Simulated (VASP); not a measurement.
## Relaxed cell of BiTeBr with and without spin-orbit coupling

Does spin-orbit coupling change the relaxed cell of BiTeBr? The starting structure is a computed structure from the Materials Project. The first relaxation on each setting starts from this cell expanded by 3 % in volume.

Program: VASP 6.6.1. Level of theory: Kohn-Sham DFT with plane waves and PAW; PBEsol and PBEsol + spin-orbit coupling. Results are calculated unless marked as measured.

## (1) Starting point

The structure is trigonal, space group P3m1 (No. 156). Conventional cell: a = 4.310 Å, b = 4.310 Å, c = 6.808 Å, α = 90.00°, β = 90.00°, γ = 120.00°. Bi has 3 Te at 3.03 Å and 3 Br at 3.11 Å nearest. Nearest to Te lie 3 Bi at 3.03 Å. Br has 3 Bi at 3.11 Å nearest. Farther neighbours and most contacts between anions are not listed.

## (2) Relaxation without spin-orbit coupling

This run starts from the cell of an earlier relaxation, which isn't shown; the restart sets up the plane waves anew.

Contents of INCAR:

```
SYSTEM = BiTeBr
PREC = Accurate
ENCUT = 450
EDIFF = 1E-06
NELM = 100
ISMEAR = 0
SIGMA = 0.03
LREAL = .FALSE.
ALGO = Normal
GGA = PS
NBANDS = 20
LORBIT = 11
LWAVE = .FALSE.
LCHARG = .FALSE.
KPAR = 16
IBRION = 2
NSW = 50
ISIF = 3
EDIFFG = -0.006
LASPH = .TRUE.
```

Contents of POSCAR:

```
BiTeBr
1.0
    4.2644285346      0.0000000000      0.0000000000
   -2.1322142673      3.6931034436      0.0000000000
    0.0000000000      0.0000000000      6.5270240639
Bi Te Br
1 1 1
Direct
    0.0000000000      0.0000000000      0.0059503574
    0.3333333333      0.6666666667      0.2727240485
    0.6666666667      0.3333333333      0.7213255941
```

Contents of KPOINTS:

```
Automatic mesh
0
Gamma
6 6 4
0 0 0
```

Potentials, in the order of the species: Bi_d, Te and Br (PBE family, release 64).

The run is started by

```console
$ mpirun -np 16 vasp_std
```

What it wrote:

```text
[banner, memory and clock lines left out]
running   16 mpi-ranks, on    1 nodes
 distrk:  each k-point on    1 cores,   16 groups
 distr:  one band on    1 cores,    1 groups

 POSCAR found type information on POSCAR BiTeBr
 POSCAR found :  3 types and       3 ions
|                                                                             |
|           W    W    AA    RRRRR   N    N  II  N    N   GGGG   !!!           |
|           W    W   A  A   R    R  NN   N  II  NN   N  G    G  !!!           |
|           W    W  A    A  R    R  N N  N  II  N N  N  G       !!!           |
|           W WW W  AAAAAA  RRRRR   N  N N  II  N  N N  G  GGG   !            |
|           WW  WW  A    A  R   R   N   NN  II  N   NN  G    G                |
|           W    W  A    A  R    R  N    N  II  N    N   GGGG   !!!           |
|                                                                             |
|     For optimal performance we recommend to set                             |
|       NCORE = 2 up to number-of-cores-per-socket                            |
|     NCORE specifies how many cores store one orbital (NPAR=cpu/NCORE).      |
|     This setting can greatly improve the performance of VASP for DFT.       |
|     The default, NCORE=1 might be grossly inefficient on modern             |
|     multi-core architectures or massively parallel machines. Do your        |
|     Unfortunately you need to use the default for GW and RPA                |
|     calculations (for HF NCORE is supported but not extensively tested      |
|     yet).                                                                   |
|                                                                             |

|                                                                             |
|               ----> ADVICE to this user running VASP <----                  |
|                                                                             |
|     You enforced a specific xc type in the INCAR file but a different       |
|     [... a line on the potential file left out ...]
|     I HOPE YOU KNOW WHAT YOU ARE DOING!                                     |
|                                                                             |

 LDA part: xc-table for (Slater+PW92), standard interpolation
 POSCAR, INCAR and KPOINTS ok, starting setup
 FFT: planning ... GRIDC
 FFT: planning ... GRID_SOFT
 FFT: planning ... GRID
 WAVECAR not read
 entering main loop
       N       E                     dE             d eps       ncg     rms          rms(c)
DAV:   1     0.220028626748E+03    0.22003E+03   -0.11898E+04   960   0.118E+03
DAV:   2     0.981741799811E+01   -0.21021E+03   -0.20323E+03  1100   0.309E+02
DAV:   3    -0.106746612441E+02   -0.20492E+02   -0.20043E+02  1180   0.106E+02
DAV:   4    -0.113321850150E+02   -0.65752E+00   -0.65632E+00  1108   0.213E+01
DAV:   5    -0.113548157804E+02   -0.22631E-01   -0.22629E-01  1380   0.401E+00    0.558E+00
DAV:   6    -0.110897521672E+02    0.26506E+00   -0.81945E-01  1112   0.530E+00    0.383E+00
DAV:   7    -0.110871542132E+02    0.25980E-02   -0.20862E-01  1152   0.214E+00    0.131E+00
DAV:   8    -0.110860493470E+02    0.11049E-02   -0.15989E-02  1096   0.885E-01    0.488E-01
DAV:   9    -0.110863701329E+02   -0.32079E-03   -0.28378E-03  1132   0.363E-01    0.107E-01
DAV:  10    -0.110863625086E+02    0.76243E-05   -0.20445E-04  1328   0.846E-02    0.617E-02
DAV:  11    -0.110863858071E+02   -0.23298E-04   -0.71328E-05  1096   0.422E-02    0.208E-02
DAV:  12    -0.110863849705E+02    0.83657E-06   -0.49017E-06  1124   0.147E-02
   1 F= -.11086385E+02 E0= -.11086385E+02  d E =-.110864E+02
[... from here on, the cycles between the ionic steps are left out ...]
   2 F= -.11086390E+02 E0= -.11086390E+02  d E =-.472872E-05
   3 F= -.11086394E+02 E0= -.11086394E+02  d E =-.951926E-05
   4 F= -.11086358E+02 E0= -.11086358E+02  d E =0.264753E-04
   5 F= -.11086388E+02 E0= -.11086388E+02  d E =-.315078E-05
   6 F= -.11086392E+02 E0= -.11086392E+02  d E =-.668962E-05
   7 F= -.11086393E+02 E0= -.11086393E+02  d E =-.780607E-05
   8 F= -.11086393E+02 E0= -.11086393E+02  d E =-.851525E-05
   9 F= -.11086394E+02 E0= -.11086394E+02  d E =-.858035E-05
 curvature:  -0.05 expect dE=-0.943E-06 dE for cont linesearch -0.150E-06
 ZBRENT: accuracy reached
 trial: gam= 0.00000 g(F)=  0.499E-05 g(S)=  0.141E-04 ort =-0.405E-05 (trialstep = 0.460E+00)
 search vector abs. value=  0.191E-04
 bond charge predicted
       N       E                     dE             d eps       ncg     rms          rms(c)
DAV:   1    -0.110864277677E+02   -0.33931E-04   -0.99718E-04  1228   0.363E-01    0.307E-02
DAV:   2    -0.110864012691E+02    0.26499E-04   -0.63020E-05  1280   0.930E-02    0.124E-02
DAV:   3    -0.110863960650E+02    0.52041E-05   -0.23933E-05  1256   0.528E-02    0.406E-03
DAV:   4    -0.110863963088E+02   -0.24388E-06   -0.63922E-07   536   0.613E-03
  10 F= -.11086396E+02 E0= -.11086396E+02  d E =-.275799E-05
 trial-energy change:   -0.000003  1 .order   -0.000006   -0.000009   -0.000004
 step:   0.8017(harm=  0.8017)  dis= 0.00031  next Energy=   -11.086401 (dE=-0.765E-05)
 reached required accuracy - stopping structural energy minimisation
```

Run time: 28 s. Hardware: 16 MPI ranks of AMD EPYC 7R43, shared host; peak memory 4 GiB.

The logs omit lines about the potential files and the build; timing stands in the text.

From OUTCAR (step 2):

```text
ion  position               nearest neighbor table
   1  0.000  0.000  0.006-   2 3.02   2 3.02   2 3.02   3 3.08   3 3.08   3 3.08
   2  0.333  0.667  0.273-   1 3.02   1 3.02   1 3.02
   3  0.667  0.333  0.721-   1 3.08   1 3.08   1 3.08

  LATTYP: Found a hexagonal cell.
 ALAT       =     4.2644285346
 C/A-ratio  =     1.5305741463

 Subroutine GETGRP returns: Found  6 space group operations
 (whereof  6 operations were pure point group operations)

The static configuration has the point symmetry C_3v.

 Found     24 irreducible k-points:

   k-points           NKPTS =     24   k-points in BZ     NKDIM =     24   number of bands    NBANDS=     20

   dimension x,y,z NGX =    30 NGY =   30 NGZ =   48
   dimension x,y,z NGXF=    60 NGYF=   60 NGZF=   96

   ENCUT  =  450.0 eV  33.07 Ry    5.75 a.u.   7.38  7.38 11.29*2*pi/ulx,y,z

   NELECT =      28.0000    total number of electrons

 k-points in reciprocal lattice and weights: Automatic mesh
   0.00000000  0.00000000  0.00000000       0.007
   0.16666667  0.00000000  0.00000000       0.042
   0.33333333 -0.00000000  0.00000000       0.042
   0.50000000 -0.00000000  0.00000000       0.021
   0.16666667  0.16666667  0.00000000       0.042
   0.33333333  0.16666667  0.00000000       0.083
   0.33333333  0.33333333  0.00000000       0.014
   0.00000000  0.00000000  0.25000000       0.014
   0.16666667  0.00000000  0.25000000       0.042
[...]
0.33333333  0.16666667  0.50000000       0.083
   0.33333333  0.33333333  0.50000000       0.014

 average (electrostatic) potential at core
       1-106.8175       2 -89.8122       3 -61.4256

 E-fermi :   3.8223

 k-point     1 :       0.0000    0.0000    0.0000
  band No.  band energies     occupation
    ...
     10       1.7169      2.00000
     11       1.7169      2.00000
     12       2.8054      2.00000
     13       3.0035      2.00000
     14       3.0035      2.00000
     15       5.2727      0.00000
     16       6.0605      0.00000
     17       6.0605      0.00000
     18      10.0131      0.00000
     19      10.7019      0.00000
    ...

 k-point     2 :       0.1667    0.0000    0.0000
  band No.  band energies     occupation
    ...
     10       1.2529      2.00000
     11       1.4146      2.00000
     12       2.8030      2.00000
     13       2.9246      2.00000
     14       3.3158      2.00000
     15       5.4297      0.00000
     16       6.2492      0.00000
     17       6.3039      0.00000
     18       9.5362      0.00000
     19      10.5267      0.00000
    ...

 k-point     3 :       0.3333   -0.0000    0.0000
  band No.  band energies     occupation
    ...
     10       0.4572      2.00000
     11       0.9328      2.00000
     12       2.0249      2.00000
     13       2.7596      2.00000
     14       3.1786      2.00000
     15       5.4733      0.00000
     16       6.5216      0.00000
     17       7.2260      0.00000
     18       8.5487      0.00000
     19      11.1164      0.00000
    ...

  Total       -0.0073297     -0.0073297     -0.0027025      0.0000000      0.0000000      0.0000000
  in kB       -0.1141667     -0.1141667     -0.0420934      0.0000000      0.0000000      0.0000000
  external PRESSURE =      -0.0901422 kB  Pullay stress =       0.0000000 kB

  energy-cutoff  :      450.00
  volume of cell :      102.86
      direct lattice vectors                 reciprocal lattice vectors
     4.264375763 -0.000000000 -0.000000000     0.234500911  0.135389164  0.000000000
    -2.132187881  3.693057742  0.000000000     0.000000000  0.270778328  0.000000000
     0.000000000  0.000000000  6.531519823    -0.000000000 -0.000000000  0.153103723

 POSITION                                       TOTAL-FORCE (eV/Angst)
 -----------------------------------------------------------------------------------
     -0.00000      0.00000      0.03957         0.000000     -0.000000     -0.005200
     -0.00000      2.46204      1.78002         0.000000      0.000000      0.000189
      2.13219      1.23102      4.71193        -0.000000     -0.000000      0.005011
 -----------------------------------------------------------------------------------
    total drift:                               -0.000000     -0.000000      0.000668

  FREE ENERGIE OF THE ION-ELECTRON SYSTEM (eV)
  ---------------------------------------------------
  free  energy   TOTEN  =       -11.0863963088 eV

  energy  without entropy=      -11.0863963088  energy(sigma->0) =      -11.08639631

 reached required accuracy - stopping structural energy minimisation

 total charge
# of ion       s       p       d       tot
------------------------------------------
    1        1.612   1.082   9.954  12.648
    2        1.403   1.922   0.023   3.348
    3        1.614   3.184   0.013   4.811
--------------------------------------------------
tot          4.629   6.187   9.990  20.806

[... 3 further parts left out ...]
```

CONTCAR:

```
BiTeBr
   1.00000000000000
     4.2643757628105909   -0.0000000000000000   -0.0000000000000000
    -2.1321878814052955    3.6930577418897674    0.0000000000000000
     0.0000000000000000    0.0000000000000000    6.5315198230638245
  Bi              Te              Br
     1     1     1
Direct
     0.0000000000000000    0.0000000000000000    0.0060582675418438
     0.3333333332999970    0.6666666667000030    0.2725279316054492
     0.6666666667000030    0.3333333332999970    0.7214138008527141
```

Logs of long relaxations may skip ionic steps without a mark.

The PAW data sets were made with PBE, which is usual practice but a small mismatch for other functionals. The run keeps the 6 symmetry operations of its start, so it cannot find a distortion of lower symmetry.

Without spin-orbit coupling the relaxed cell holds 34.287 Å³ an atom, with a = 4.264 Å and c = 6.532 Å.

## (3) Relaxation with spin-orbit coupling

Against step 2 the input has LNONCOLLINEAR = .TRUE., MAGMOM = 0 0 0 0 0 0 0 0 0, GGA_COMPAT = .FALSE. and LSORBIT = .TRUE. (also changed: NBANDS). This run starts from the cell of an earlier relaxation, which isn't shown; the restart sets up the plane waves anew.

Changes to INCAR since step 2:

```diff
@@ -10,3 +10,8 @@
 GGA = PS
-NBANDS = 20
+LNONCOLLINEAR = .TRUE.
+MAGMOM = 0 0 0 0 0 0 0 0 0
+NBANDS = 40
+GGA_COMPAT = .FALSE.
+LASPH = .TRUE.
+LSORBIT = .TRUE.
 LORBIT = 11
@@ -19,2 +24 @@
 EDIFFG = -0.006
-LASPH = .TRUE.
```

Contents of POSCAR:

```
BiTeBr
1.0
    4.2744480075      0.0000000000      0.0000000000
   -2.1372240038      3.7017805616      0.0000000000
    0.0000000000      0.0000000000      6.4615838157
Bi Te Br
1 1 1
Direct
    0.0000000000      0.0000000000      0.0072993666
    0.3333333333      0.6666666667      0.2769934373
    0.6666666667      0.3333333333      0.7157071961
```

KPOINTS is that of step 2.

The run is started by

```console
$ mpirun -np 16 vasp_ncl
```

What it wrote:

```text
[banner, memory and clock lines left out]
running   16 mpi-ranks, on    1 nodes
[...]
[... a notice as in an earlier step ...]

 [... a notice as in an earlier step ...]

 LDA part: xc-table for (Slater+PW92), standard interpolation
 POSCAR, INCAR and KPOINTS ok, starting setup
[...]
entering main loop
       N       E                     dE             d eps       ncg     rms          rms(c)
DAV:   1     0.248159254538E+03    0.24816E+03   -0.11531E+04  3200   0.120E+03
DAV:   2     0.173193647965E+02   -0.23084E+03   -0.22223E+03  3496   0.326E+02
DAV:   3    -0.108626254888E+02   -0.28182E+02   -0.27615E+02  3936   0.130E+02
DAV:   4    -0.120498783087E+02   -0.11873E+01   -0.11841E+01  3776   0.309E+01
[...]
DAV:  12    -0.118906544843E+02   -0.94628E-05   -0.14577E-05  3360   0.225E-02    0.164E-02
DAV:  13    -0.118906581549E+02   -0.36707E-05   -0.61939E-06  3520   0.165E-02    0.317E-03
DAV:  14    -0.118906581703E+02   -0.15380E-07   -0.30779E-07  2536   0.530E-03
   1 F= -.11890658E+02 E0= -.11890658E+02  d E =-.118907E+02  mag=     0.0000    -0.0000    -0.0000
[... from here on, the cycles between the ionic steps are left out ...]
   2 F= -.11890662E+02 E0= -.11890662E+02  d E =-.425059E-05  mag=    -0.0000     0.0000    -0.0000
   3 F= -.11890576E+02 E0= -.11890576E+02  d E =0.818704E-04  mag=    -0.0000    -0.0000     0.0000
   4 F= -.11890642E+02 E0= -.11890642E+02  d E =0.164570E-04  mag=     0.0000    -0.0000     0.0000
   5 F= -.11890659E+02 E0= -.11890659E+02  d E =-.754867E-06  mag=     0.0000     0.0000     0.0000
   6 F= -.11890661E+02 E0= -.11890661E+02  d E =-.264121E-05  mag=     0.0000     0.0000    -0.0000
   7 F= -.11890661E+02 E0= -.11890661E+02  d E =-.310392E-05  mag=    -0.0000     0.0000    -0.0000
   8 F= -.11890661E+02 E0= -.11890661E+02  d E =0.309040E-06  mag=     0.0000     0.0000    -0.0000
 trial-energy change:    0.000000  1 .order   -0.000008   -0.000013   -0.000003
 step:   0.8987(harm=  0.8987)  dis= 0.00026  next Energy=   -11.890670 (dE=-0.867E-05)
 reached required accuracy - stopping structural energy minimisation
```

Elapsed: 2 min, on 16 MPI ranks; peak memory 8.5 GiB.

From OUTCAR (step 3):

```text
  Total       -0.0073308     -0.0073308     -0.0037993      0.0000000      0.0000000      0.0000000
  in kB       -0.1148563     -0.1148563     -0.0595271      0.0000000      0.0000000      0.0000000
  external PRESSURE =      -0.0964133 kB  Pullay stress =       0.0000000 kB

 POSITION                                       TOTAL-FORCE (eV/Angst)
 -----------------------------------------------------------------------------------
     -0.00000      0.00000      0.04756         0.000000     -0.000000     -0.001396
     -0.00000      2.46789      1.78985        -0.000000      0.000000      0.002484
      2.13726      1.23395      4.62509         0.000000     -0.000000     -0.001089
 -----------------------------------------------------------------------------------
    total drift:                                0.000000      0.000000     -0.001746

  FREE ENERGIE OF THE ION-ELECTRON SYSTEM (eV)
  ---------------------------------------------------
  free  energy   TOTEN  =       -11.8906609652 eV

  energy  without entropy=      -11.8906609652  energy(sigma->0) =      -11.89066097

 magnetization (x)
# of ion       s       p       d       tot
------------------------------------------
    1        0.000   0.000   0.000   0.000
    2        0.000   0.000  -0.000   0.000
    3        0.000   0.000  -0.000  -0.000
--------------------------------------------------
tot          0.000   0.000  -0.000   0.000

 magnetization (y)
# of ion       s       p       d       tot
------------------------------------------
    1        0.000   0.000   0.000   0.000
    2        0.000   0.000   0.000   0.000
    3        0.000   0.000   0.000   0.000
--------------------------------------------------
tot          0.000   0.000   0.000   0.000

 magnetization (z)
# of ion       s       p       d       tot
------------------------------------------
    1        0.000   0.000  -0.000   0.000
    2        0.000   0.000  -0.000  -0.000
    3        0.000  -0.000   0.000  -0.000
--------------------------------------------------
tot          0.000   0.000  -0.000   0.000

[... 1 part as in an earlier step ...]

[... 3 further parts left out ...]
[key lines of the parts left out:]
E-fermi :   4.0585
```

With spin-orbit coupling the relaxed cell holds 34.087 Å³ an atom, with a = 4.275 Å and c = 6.462 Å.

## (4) Comparison

```csv
run,volume (Å³/atom),a (Å),c (Å),pressure left (GPa),core minutes
without spin-orbit coupling,34.287,4.2644,6.5315,-0.009,30.9
with spin-orbit coupling,34.087,4.2745,6.4625,-0.01,109.0
```

Core minutes are wall time times ranks, summed over the relaxations behind a row (those for a bulk modulus apart), on shared hosts.

## (5) What came out

```yaml
volume_without_spin_orbit_coupling: 34.287 Å³/atom
volume_with_spin_orbit_coupling: 34.087 Å³/atom
```

The run with spin-orbit coupling gives a volume -0.59 % from the one without (a +0.24 % and c -1.06 %). The relaxations stop with -0.009 and -0.010 GPa left; at a bulk modulus of 50 GPa, to name a scale, that difference alone shifts the volume by 0.00 %. The k mesh isn't tested here. The bonds form layers, and no dispersion term is on, so the spacing between them is unreliable in both runs. GGA_COMPAT also differs between the two. Further runs on this material are not shown.

[Lines on the potential files, build, host, timing and source positions are cut from VASP's logs without a mark.]

[Logs are printed without paths, hosts, clocks, repeated set-up lines and the standing remarks that a program may print on its own settings, such as how far it seeks lower states.]

[Hosts, paths, dates, database ids (printed as entryN), source tags and the programs' standing remarks are cut or masked in the printed files.]
